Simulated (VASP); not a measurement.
# MoSi₂: convergence, X-ray absorption at a core edge

MoSi₂, I4/mmm (no. 139), 24 atoms in the cell. PBE, X-ray absorption, supercell core hole; PAW potentials Si_GW, Mo_sv_GW (PBE set). VASP 6.6.1.

Wanted: shape of the absorption spectrum within 0.12 of the largest value.

Element with the hole: Si; Shell: 2p; Electrons taken from the shell: 1; Excited electron: added to the valence.

POSCAR:
```
Si2Mo
1.0
   -3.2000000000      3.2000000000      7.8610000000
    3.2000000000     -3.2000000000      7.8610000000
    3.2000000000      3.2000000000     -7.8610000000
Si Si Mo
1 15 8
Direct
    0.3335000000      0.3335000000      0.0000000000
    0.3335000000      0.3335000000      0.5000000000
    0.3335000000      0.8335000000      0.0000000000
    0.3335000000      0.8335000000      0.5000000000
    0.8335000000      0.3335000000      0.0000000000
    0.8335000000      0.3335000000      0.5000000000
    0.8335000000      0.8335000000      0.0000000000
    0.8335000000      0.8335000000      0.5000000000
    0.1665000000      0.1665000000      0.0000000000
    0.1665000000      0.1665000000      0.5000000000
    0.1665000000      0.6665000000      0.0000000000
    0.1665000000      0.6665000000      0.5000000000
    0.6665000000      0.1665000000      0.0000000000
    0.6665000000      0.1665000000      0.5000000000
    0.6665000000      0.6665000000      0.0000000000
    0.6665000000      0.6665000000      0.5000000000
    0.0000000000      0.0000000000      0.0000000000
    0.0000000000      0.0000000000      0.5000000000
    0.0000000000      0.5000000000      0.0000000000
    0.0000000000      0.5000000000      0.5000000000
    0.5000000000      0.0000000000      0.0000000000
    0.5000000000      0.0000000000      0.5000000000
    0.5000000000      0.5000000000      0.0000000000
    0.5000000000      0.5000000000      0.5000000000
```

The series start from Cell repeated: 2 × 2 × 2; k-point spacing (1/Å): 0.45; Bands: 1.3 an electron; ENCUT (eV): 350; EDIFF (eV): 1e-5; ALGO: Normal; Parallel layout: KPAR = 1, NCORE = 1. Each series keeps the choices made before it, and each single choice may use up half of a tolerance.

## Cell repeated

| Cell repeated | Shape of the absorption spectrum, largest deviation (of the largest value) | SCF iterations | Time (s) |
|---|---|---|---|
| 1 × 1 × 1 | 0.17 | 12 | 9.1 |
| 1 × 1 × 2 | 0.19 | 12 | 18 |
| 2 × 2 × 2 | 0.03 | 14 | 306 |
| 2 × 2 × 3 (reference) | 0.00 | 14 | 640 |

Chosen: 2 × 2 × 2, the loosest value from which every tighter one stays within half of the tolerance.

## k-point spacing (1/Å)

| k-point spacing (1/Å) | Shape of the absorption spectrum, largest deviation (of the largest value) | SCF iterations |
|---|---|---|
| 0.6 | 0.09 | 13 |
| 0.45 | 0.06 | 14 |
| 0.33 | 0.02 | 14 |
| 0.25 | 0.01 | 14 |
| 0.2 (reference) | 0.00 | 13 |

Chosen: 0.33.

## Bands

| Bands | Shape of the absorption spectrum, largest deviation (of the largest value) | SCF iterations |
|---|---|---|
| 0.7 an electron | 1.00 | 14 |
| 0.85 an electron | 1.00 | 14 |
| 1.0 an electron | 1.00 | 14 |
| 1.3 an electron | 0.01 | 14 |
| 1.6 an electron | 0.01 | 14 |
| 2.0 an electron (reference) | 0.00 | 14 |

Chosen: 1.3 an electron.

## ENCUT (eV)

| ENCUT (eV) | Shape of the absorption spectrum, largest deviation (of the largest value) | SCF iterations | Time (s) |
|---|---|---|---|
| 300 | 0.04 | 14 | 733 |
| 350 | 0.01 | 14 | 656 |
| 400 (reference) | 0.00 | 14 | 853 |

Chosen: 300.

A joint check of all choices isn't shown.

## The input

INCAR:
```
SYSTEM = Si2Mo
  ALGO = Normal
  CH_AMPLIFICATION = 240.0
  CH_LSPEC = .TRUE.
  CH_NEDOS = 2000
  CH_SIGMA = 0.3
  CLL = 1
  CLN = 2
  CLNT = 1
  CLZ = 1
  EDIFF = 1E-5
  ENCUT = 300
  GGA = PE
  ICORELEVEL = 2
  ISMEAR = 0
  LASPH = .TRUE.
  LCHARG = .FALSE.
  LREAL = Auto
  LWAVE = .FALSE.
  NBANDS = 237
  NELM = 120
  PREC = Normal
  SIGMA = 0.1
```

KPOINTS:
```
Automatic mesh
0
Gamma
  4 4 5
  0 0 0
```

Commands:
```
cat potpaw_PBE.64/Si_GW/POTCAR potpaw_PBE.64/Si_GW/POTCAR potpaw_PBE.64/Mo_sv_GW/POTCAR > POTCAR
mpirun -np 4 vasp_std > vasp.out
```

Limits: Spectra are compared up to 20 eV above the onset. Runs with few bands end below that, which makes up most of their deviation; for a shorter range fewer bands do.

The chosen input took VASP 6.6.1 733 s on 4 cores (Intel Xeon 6975P-C (Granite Rapids)), a shared host.

## An input that fails: CLZ left at its default

It runs to its end, but against the unchanged starting input it is off by 0.22 of the largest value in the shape of the absorption spectrum.

Changes against the starting input:
```
- CLZ = 1
```
